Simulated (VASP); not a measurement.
# Zn on the In site in InP, part 8 of 8

Aim: the formation energy and local structure of Zn on the In site in InP. The start is a cell from a database of measured crystal structures.

VASP 6.6.1, plane waves and PAW; the level of theory is named at each step.

So far. Step 8 (Relaxing the defect, spin collinear, charge 0): Levels at the Fermi energy are partly filled: the carrier is shared among close levels or spread over a band.

The database entry behind the starting cell differs from later determinations by our own check (0.1 to 0.3 % short, probably kX units), so it need not match the best structure at ambient conditions.

## Step 9: The defect cell, charge -1

This step: PBEsol; plane waves and PAW (Zn, In, P) (VASP 6.6.1).

This cell carries charge -1, set by NELECT and balanced by a uniform background.

INCAR

```
SYSTEM = ZnIn26P27
PREC = Normal
ENCUT = 300
EDIFF = 1E-05
NELM = 120
ISMEAR = 0
SIGMA = 0.05
LREAL = Auto
ALGO = Fast
GGA = PS
NELECT = 226
NBANDS = 152
LORBIT = 11
LWAVE = True
LCHARG = .FALSE.
KPAR = 4
NCORE = 2
IBRION = 2
NSW = 50
ISIF = 2
EDIFFG = -0.03
POTIM = 0.4
MAXMIX = 40
ISYM = 0
```

POSCAR

```
ZnIn26P27
1.0
    0.0000000000      8.8963207311      8.8963207311
    8.8963207311      0.0000000000      8.8963207311
    8.8963207311      8.8963207311      0.0000000000
Zn In P
1 26 27
Direct
    0.0013597800      0.9997545100      0.0014108600
    0.0000000000      0.0000000000      0.3333333300
    0.0000000000      0.0000000000      0.6666666700
    0.0000000000      0.3333333300      0.0000000000
    0.0000000000      0.3333333300      0.3333333300
    0.0000000000      0.3333333300      0.6666666700
    0.0000000000      0.6666666700      0.0000000000
    0.0000000000      0.6666666700      0.3333333300
    0.0000000000      0.6666666700      0.6666666700
    0.3333333300      0.0000000000      0.0000000000
    0.3333333300      0.0000000000      0.3333333300
    0.3333333300      0.0000000000      0.6666666700
    0.3333333300      0.3333333300      0.0000000000
    0.3333333300      0.3333333300      0.3333333300
    0.3333333300      0.3333333300      0.6666666700
    0.3333333300      0.6666666700      0.0000000000
    0.3333333300      0.6666666700      0.3333333300
    0.3333333300      0.6666666700      0.6666666700
    0.6666666700      0.0000000000      0.0000000000
    0.6666666700      0.0000000000      0.3333333300
    0.6666666700      0.0000000000      0.6666666700
    0.6666666700      0.3333333300      0.0000000000
    0.6666666700      0.3333333300      0.3333333300
    0.6666666700      0.3333333300      0.6666666700
    0.6666666700      0.6666666700      0.0000000000
    0.6666666700      0.6666666700      0.3333333300
    0.6666666700      0.6666666700      0.6666666700
    0.2500000000      0.2500000000      0.2500000000
    0.2500000000      0.2500000000      0.5833333300
    0.2500000000      0.2500000000      0.9166666700
    0.2500000000      0.5833333300      0.2500000000
    0.2500000000      0.5833333300      0.5833333300
    0.2500000000      0.5833333300      0.9166666700
    0.2500000000      0.9166666700      0.2500000000
    0.2500000000      0.9166666700      0.5833333300
    0.2453245200      0.9162355900      0.9183890500
    0.5833333300      0.2500000000      0.2500000000
    0.5833333300      0.2500000000      0.5833333300
    0.5833333300      0.2500000000      0.9166666700
    0.5833333300      0.5833333300      0.2500000000
    0.5833333300      0.5833333300      0.5833333300
    0.5833333300      0.5833333300      0.9166666700
    0.5833333300      0.9166666700      0.2500000000
    0.5833333300      0.9166666700      0.5833333300
    0.5833333300      0.9166666700      0.9166666700
    0.9166666700      0.2500000000      0.2500000000
    0.9166666700      0.2500000000      0.5833333300
    0.9140295400      0.2524553600      0.9191244500
    0.9166666700      0.5833333300      0.2500000000
    0.9166666700      0.5833333300      0.5833333300
    0.9166666700      0.5833333300      0.9166666700
    0.9202702300      0.9185506500      0.2450794500
    0.9166666700      0.9166666700      0.5833333300
    0.9177870200      0.9147482400      0.9185798100
```

KPOINTS

```
Automatic mesh
0
Gamma
2 2 2
0 0 0
```

Potentials, in the order of the species: Zn, In and P (PBE family, release 64).

The run is started by

```console
$ mpirun -np 8 vasp_std
```

What it wrote:

```text
[... set-up lines as in an earlier step ...]
 entering main loop
       N       E                     dE             d eps       ncg     rms          rms(c)
DAV:   1     0.727022180222E+03    0.72702E+03   -0.58949E+04  2432   0.774E+02
DAV:   2    -0.168029906419E+03   -0.89505E+03   -0.85515E+03  2904   0.163E+02
DAV:   3    -0.247422256661E+03   -0.79392E+02   -0.78512E+02  2960   0.526E+01
DAV:   4    -0.249588832126E+03   -0.21666E+01   -0.21506E+01  3024   0.999E+00
DAV:   5    -0.249660084516E+03   -0.71252E-01   -0.71044E-01  3056   0.171E+00BRMIX: very serious problems
 the old and the new charge density differ
 old charge density:   225.00000 new  225.99999
BRMIX: very serious problems
 the old and the new charge density differ
 old charge density:   225.00000 new  225.99999
BRMIX: very serious problems
 the old and the new charge density differ
 old charge density:   225.00000 new  225.99999
BRMIX: very serious problems
 the old and the new charge density differ
 old charge density:   225.00000 new  225.99999
    0.286E+01
RMM:   6    -0.239862818133E+03    0.97973E+01   -0.16769E+01  2432   0.592E+00    0.166E+01
RMM:   7    -0.238713429373E+03    0.11494E+01   -0.17166E+01  2432   0.560E+00    0.495E+00
RMM:   8    -0.238433170219E+03    0.28026E+00   -0.16701E+00  2432   0.302E+00    0.298E+00
RMM:   9    -0.238404082410E+03    0.29088E-01   -0.75548E-01  2432   0.169E+00    0.751E-01
RMM:  10    -0.238390912171E+03    0.13170E-01   -0.14116E-01  2471   0.838E-01    0.556E-01
RMM:  11    -0.238394866685E+03   -0.39545E-02   -0.33792E-02  2625   0.356E-01    0.353E-01
RMM:  12    -0.238394853399E+03    0.13286E-04   -0.19406E-02  2432   0.253E-01    0.242E-01
RMM:  13    -0.238394072350E+03    0.78105E-03   -0.27874E-03  2438   0.128E-01    0.121E-01
RMM:  14    -0.238394112261E+03   -0.39910E-04   -0.12629E-03  2440   0.646E-02    0.418E-02
RMM:  15    -0.238394100617E+03    0.11644E-04   -0.22012E-04  2442   0.355E-02    0.273E-02
RMM:  16    -0.238394106554E+03   -0.59369E-05   -0.75055E-05  2140   0.166E-02
   1 F= -.23839411E+03 E0= -.23839411E+03  d E =-.238394E+03
 curvature:   0.00 expect dE= 0.000E+00 dE for cont linesearch  0.000E+00
 trial: gam= 0.00000 g(F)=  0.196E+00 g(S)=  0.000E+00 ort = 0.000E+00 (trialstep = 0.100E+01)
 search vector abs. value=  0.196E+00
 bond charge predicted
       N       E                     dE             d eps       ncg     rms          rms(c)
DAV:   1    -0.238550745105E+03   -0.15664E+00   -0.27204E+00  2720   0.264E+00    0.853E-01
RMM:   2    -0.238561802548E+03   -0.11057E-01   -0.16662E-01  2432   0.758E-01    0.642E-01
RMM:   3    -0.238566465547E+03   -0.46630E-02   -0.43077E-02  2464   0.414E-01    0.452E-01
RMM:   4    -0.238563305571E+03    0.31600E-02   -0.14906E-02  2432   0.259E-01    0.223E-01
RMM:   5    -0.238563700648E+03   -0.39508E-03   -0.60020E-03  2433   0.126E-01    0.193E-01
RMM:   6    -0.238563305224E+03    0.39542E-03   -0.11853E-03  2449   0.686E-02    0.675E-02
RMM:   7    -0.238563316529E+03   -0.11305E-04   -0.35861E-04  2480   0.309E-02    0.183E-02
RMM:   8    -0.238563324606E+03   -0.80772E-05   -0.54138E-05  2017   0.160E-02
   2 F= -.23856332E+03 E0= -.23856332E+03  d E =-.169218E+00
[...]
3 F= -.23873328E+03 E0= -.23873328E+03  d E =-.339178E+00
[...]
4 F= -.23873479E+03 E0= -.23873479E+03  d E =-.340684E+00
[...]
5 F= -.23880718E+03 E0= -.23880718E+03  d E =-.723939E-01
[...]
6 F= -.23881456E+03 E0= -.23881456E+03  d E =-.797719E-01
[...]
7 F= -.23881978E+03 E0= -.23881978E+03  d E =-.522198E-02
[...]
8 F= -.23882018E+03 E0= -.23882018E+03  d E =-.561368E-02
 curvature:  -1.08 expect dE=-0.667E-03 dE for cont linesearch -0.990E-08
 trial: gam= 0.12069 g(F)=  0.618E-03 g(S)=  0.000E+00 ort =-0.687E-05 (trialstep = 0.171E+01)
 search vector abs. value=  0.691E-03
 bond charge predicted
       N       E                     dE             d eps       ncg     rms          rms(c)
DAV:   1    -0.238820693566E+03   -0.52441E-03   -0.32870E-02  2488   0.328E-01    0.101E-01
RMM:   2    -0.238821173046E+03   -0.47948E-03   -0.34913E-03  2432   0.109E-01    0.120E-01
RMM:   3    -0.238820910419E+03    0.26263E-03   -0.95439E-04  2432   0.598E-02    0.690E-02
RMM:   4    -0.238820922587E+03   -0.12168E-04   -0.25033E-04  2418   0.296E-02    0.661E-02
RMM:   5    -0.238820906285E+03    0.16302E-04   -0.45926E-05  1959   0.149E-02    0.452E-02
RMM:   6    -0.238820903637E+03    0.26483E-05   -0.16344E-05  1588   0.715E-03
   9 F= -.23882090E+03 E0= -.23882090E+03  d E =-.727063E-03
 trial-energy change:   -0.000727  1 .order   -0.000714   -0.001056   -0.000372
 step:   2.6436(harm=  2.6436)  dis= 0.00493  next Energy=  -238.820992 (dE=-0.815E-03)
 reached required accuracy - stopping structural energy minimisation
 writing wavefunctions
```

Elapsed: 3.9 min, on 8 MPI ranks of AMD EPYC 9R45, shared host; peak memory 4.2 GiB; 31 min of CPU time.

From OUTCAR (step 9):

```text
NELECT = 226

 ion  position               nearest neighbor table
   1  0.001  1.000  0.001-  52 2.50  36 2.51  54 2.58  48 2.60
   2  0.000  0.000  0.333-  52 2.56  46 2.57  34 2.57  53 2.57
   3  0.000  0.000  0.667-  35 2.57  47 2.57  53 2.57  54 2.59
   4  0.000  0.333  0.000-  48 2.55  46 2.57  30 2.57  51 2.57
   5  0.000  0.333  0.333-  46 2.57  28 2.57  47 2.57  49 2.57
   6  0.000  0.333  0.667-  29 2.57  47 2.57  50 2.57  48 2.59
   7  0.000  0.667  0.000-  54 2.55  49 2.57  51 2.57  33 2.57
   8  0.000  0.667  0.333-  31 2.57  49 2.57  50 2.57  52 2.59
   9  0.000  0.667  0.667-  51 2.57  53 2.57  32 2.57  50 2.57
  10  0.333  0.000  0.000-  30 2.57  34 2.57  45 2.57  36 2.60
  11  0.333  0.000  0.333-  34 2.57  28 2.57  35 2.57  43 2.57
  12  0.333  0.000  0.667-  29 2.57  35 2.57  44 2.57  36 2.59
  13  0.333  0.333  0.000-  30 2.57  28 2.57  33 2.57  39 2.57
  14  0.333  0.333  0.333-  28 2.57  29 2.57  31 2.57  37 2.57
  15  0.333  0.333  0.667-  29 2.57  30 2.57  32 2.57  38 2.57
  16  0.333  0.667  0.000-  36 2.56  33 2.57  31 2.57  42 2.57
  17  0.333  0.667  0.333-  31 2.57  32 2.57  34 2.57  40 2.57
  18  0.333  0.667  0.667-  33 2.57  35 2.57  41 2.57  32 2.57
  19  0.667  0.000  0.000-  39 2.57  43 2.57  45 2.57  54 2.58
  20  0.667  0.000  0.333-  37 2.57  43 2.57  44 2.57  52 2.61
  21  0.667  0.000  0.667-  45 2.57  53 2.57  38 2.57  44 2.57
  22  0.667  0.333  0.000-  48 2.54  39 2.57  42 2.57  37 2.57
  23  0.667  0.333  0.333-  37 2.57  38 2.57  40 2.57  46 2.57
  24  0.667  0.333  0.667-  39 2.57  47 2.57  41 2.57  38 2.57
  25  0.667  0.667  0.000-  45 2.57  51 2.57  40 2.57  42 2.57
[...]
53  0.917  0.917  0.583-   2 2.57   3 2.57   9 2.57  21 2.57
  54  0.918  0.915  0.919-   7 2.55  19 2.58   1 2.58   3 2.59

 E-fermi :   3.6429

 k-point     1 :       0.0000    0.0000    0.0000
  band No.  band energies     occupation
    ...
    109       2.7529      2.00000
    110       2.7534      2.00000
    111       3.4103      2.00000
    112       3.4105      2.00000
    113       3.4107      2.00000
    114       3.8626      0.00000
    115       4.8607      0.00000
    116       4.8612      0.00000
    117       4.8615      0.00000
    118       4.8751      0.00000
    ...

  Total        2.0975318      2.0925066      2.0946147      0.0014999      0.0013727     -0.0094818
  in kB        2.3864803      2.3807628      2.3831613      0.0017066      0.0015618     -0.0107880
  external PRESSURE =       2.3834681 kB  Pullay stress =       0.0000000 kB

 POSITION                                       TOTAL-FORCE (eV/Angst)
 -----------------------------------------------------------------------------------
      8.90262     17.79013      8.90160        -0.007511     -0.001773     -0.007039
     11.82570     11.82703     17.76286        -0.000146     -0.003843      0.002877
     14.86662     14.86729     17.75741        -0.000202      0.000618      0.007281
     11.82775     17.76188     11.82663        -0.000912      0.002551     -0.004697
      5.93675     11.86163     11.85824         0.003226     -0.002700     -0.001583
      8.93225     14.86482     11.82385        -0.004981     -0.000739      0.000148
     14.86541     17.76240     14.86470        -0.000065      0.002991      0.000608
      8.92898     11.82355     14.86731        -0.001124     -0.001556      0.002272
     11.86771     14.82035     14.82153         0.006008     -0.004598     -0.004462
     17.75799     11.82225     11.82159         0.006701      0.000797      0.000721
     11.85848      5.93517     11.85976        -0.004047      0.005310     -0.002210
     14.86359      8.92873     11.82411         0.003308     -0.003122     -0.001911
     11.85636     11.85944      5.93282        -0.005985     -0.001625      0.004207
      5.93530      5.93529      5.93152         0.001014      0.002023      0.002874
      8.89634      8.89640      5.92057         0.000496     -0.001795      0.004059
     14.86561     11.82302      8.92625         0.000302     -0.002162     -0.001532
      8.89658      5.92071      8.89645        -0.002937      0.002174     -0.002091
     11.87173      8.89613      8.89646         0.000849      0.002610     -0.002461
     17.75816     14.86605     14.86405         0.006493     -0.001738     -0.001250
     11.82224      8.93114     14.86714         0.001431     -0.008288      0.002607
     14.82109     11.86739     14.82076        -0.004002      0.004457     -0.003782
     11.82869     14.86208      8.92654        -0.001767      0.001441     -0.002694
      5.92142      8.89623      8.89620        -0.004014      0.000377      0.001389
      8.89631     11.87201      8.89643         0.000911     -0.001914      0.001151
[...]
-----------------------------------------------------------------------------------
    total drift:                               -0.019762      0.009443     -0.019437

  FREE ENERGIE OF THE ION-ELECTRON SYSTEM (eV)
  ---------------------------------------------------
  free  energy   TOTEN  =      -238.8209036367 eV

  energy  without entropy=     -238.8209036367  energy(sigma->0) =     -238.82090364

[... 6 parts as in an earlier step ...]

[... 8 further parts left out ...]
```

The steps of the relaxation:

| step | energy less that of the first step (eV) | largest force (eV/Å) |
| --- | --- | --- |
| 1 | 0.0000 | 1.1257 |
| 2 | -0.1692 | 0.8810 |
| 3 | -0.3392 | 0.4482 |
| 4 | -0.3407 | 0.4315 |
| 5 | -0.4131 | 0.1584 |
| 6 | -0.4205 | 0.1605 |
| 7 | -0.4257 | 0.0450 |
| 8 | -0.4261 | 0.0489 |
| 9 | -0.4268 | 0.0228 |

The atoms that moved most (Å):

```
atom      dx      dy      dz  length
 P48  -0.131   0.094  -0.092   0.186
 P54   0.098   0.072   0.103   0.159
 P36   0.083  -0.072  -0.052   0.122
 P52  -0.068  -0.082   0.052   0.118
 In3   0.039   0.040  -0.035   0.066
In10  -0.035  -0.040  -0.040   0.066
In20  -0.040   0.035   0.040   0.066
 In6   0.036   0.038  -0.038   0.064
```

This step gave:

| Property | Result |
| --- | --- |
| electrons | 226 |
| free energy (TOTEN) | -238.8209 eV |
| Fermi energy | 3.643 eV |

The run ended after 9 ionic steps, 0.427 eV below its first step, once the forces on the free atoms met EDIFFG = -0.03.

The 4 first neighbours (P) lie 2.57 Å from the site in the perfect crystal and 2.40 Å on average from the atom on it after the relaxation (-6.4 %).

## Step 10: Putting the energies together

This step: point defect, PBEsol; plane waves and PAW (VASP 6.6.1).

No new run; the numbers come from the runs before.

Numbers from this step:

```
formation energy of the neutral defect    : 0.5867 eV
gap of the perfect supercell, on its mesh : 0.4806 eV
dielectric constant in the correction     : 32.17
host formation enthalpy                   : -0.1563 eV/atom
```

Formation energies (In from its element, Zn from its element), with the Fermi level at the valence top and at the conduction bottom (gap 0.48 eV):

| charge | at valence top (eV) | at conduction bottom (eV) | correction included (eV) |
| --- | --- | --- | --- |
| 0 | 0.59 | 0.59 | 0.00 |
| −1 | 0.51 | 0.03 | 0.04 |

Fermi level (eV), lowest formation energy (eV) and a bar:
```
     0.00       0.51 ##############################
     0.04       0.47 ###########################
     0.09       0.43 #########################
     0.13       0.38 ######################
     0.17       0.34 ###################
     0.22       0.30 ################
     0.26       0.25 ##############
     0.31       0.21 ###########
     0.35       0.16 ########
     0.39       0.12 #####
     0.44       0.08 ###
     0.48       0.03
```

The formation energy is the energy of the relaxed defect cell less that of the perfect cell, with each removed atom booked to its reference and each added atom taken from it. For charge q, q times the Fermi level (the perfect cell's valence-band top plus E_F) and an image-charge term are added.

References, in eV an atom: Zn -1.593 (crystal P6_3/mmc), In -2.971 (crystal I4/mmm) and P -5.758 (crystal Cmce). They were run at the supercell's cutoff and functional, without U, and count both elements from their own phases.

By charge state:

| charge | formation energy, Fermi level at the valence-band top (eV) | of which image charge (eV) | shift of the far core potentials (eV) | moment (μB) | largest move from the displaced start (Å) |
| --- | --- | --- | --- | --- | --- |
| -1 | 0.514 | 0.039 | -0.121 | no spin | 0.19 |
| 0 | 0.587 | 0.000 | -0.150 | 0.00 | 0.21 |

The image-charge term is the point-charge Madelung energy over a dielectric constant of 32.17 (electrons and ions), scaled by 1 − (1 − 1/ε)/3. The potential shift aligns the single-particle levels and is not added to the energies; levels within 0.4 eV of an edge, or in cells whose shift exceeds 0.2 eV, are left out, since at this cell size they may be band states; some may be the defect's own. The shift reaches 0.15 eV here; since it is left out, levels between charges can be wrong by as much, and with them the order of the charges. For a gap this small the dielectric constant converges slowly with the mesh and is likely too large, which makes the image terms too small.

Levels between neighbouring charges run, above the valence-band top: (0/-1) at -0.07 eV. The gap of the perfect cell on its mesh is 0.48 eV; a level outside it means that one of its two charges is never the lower one for a Fermi level in the gap.

## Step 11: What came out

```
formation energy at charge -1             : 0.514 eV
formation energy at charge 0              : 0.587 eV
gap of the perfect supercell, on its mesh : 0.481 eV
host formation enthalpy                   : -0.156 eV/atom
```

Zn on the In site costs 0.51 eV at charge -1 and 0.59 eV at charge 0 with the Fermi level at the valence-band top, with every exchanged atom at the energy of its element. At charge 0: The 4 first neighbours (P) lie 2.57 Å from the site in the perfect crystal and 2.40 Å on average from the atom on it after the relaxation (-6.5 %). At charge -1: The 4 first neighbours (P) lie 2.57 Å from the site in the perfect crystal and 2.40 Å on average from the atom on it after the relaxation (-6.4 %). Of the charge states run, -1 is the lowest across the whole gap. Semilocal functionals make the gap too small, so transition levels near the band edges are uncertain. At charge 0 the unpaired carrier holds well under 1 μB and is spread over several levels, so that state is not a localised one at this level and the charge correction does not strictly apply between it and its neighbours. The supercell of 54 atoms is small, so interactions between images remain.

[Lines on the potential files, build, host, timing and source positions are cut from VASP's logs without a mark.]

[Logs are printed without paths, hosts, clocks, repeated set-up lines and the standing remarks that a program may print on its own settings, such as how far it seeks lower states.]

[Hosts, paths, dates, database ids (printed as entryN), source tags and the programs' standing remarks are cut or masked in the printed files.]

[In band tables of VASP the shares of atoms and orbitals are scaled to a sum of 1 inside the atoms' spheres.]

[Runs that stopped without an error message from VASP are left out.]
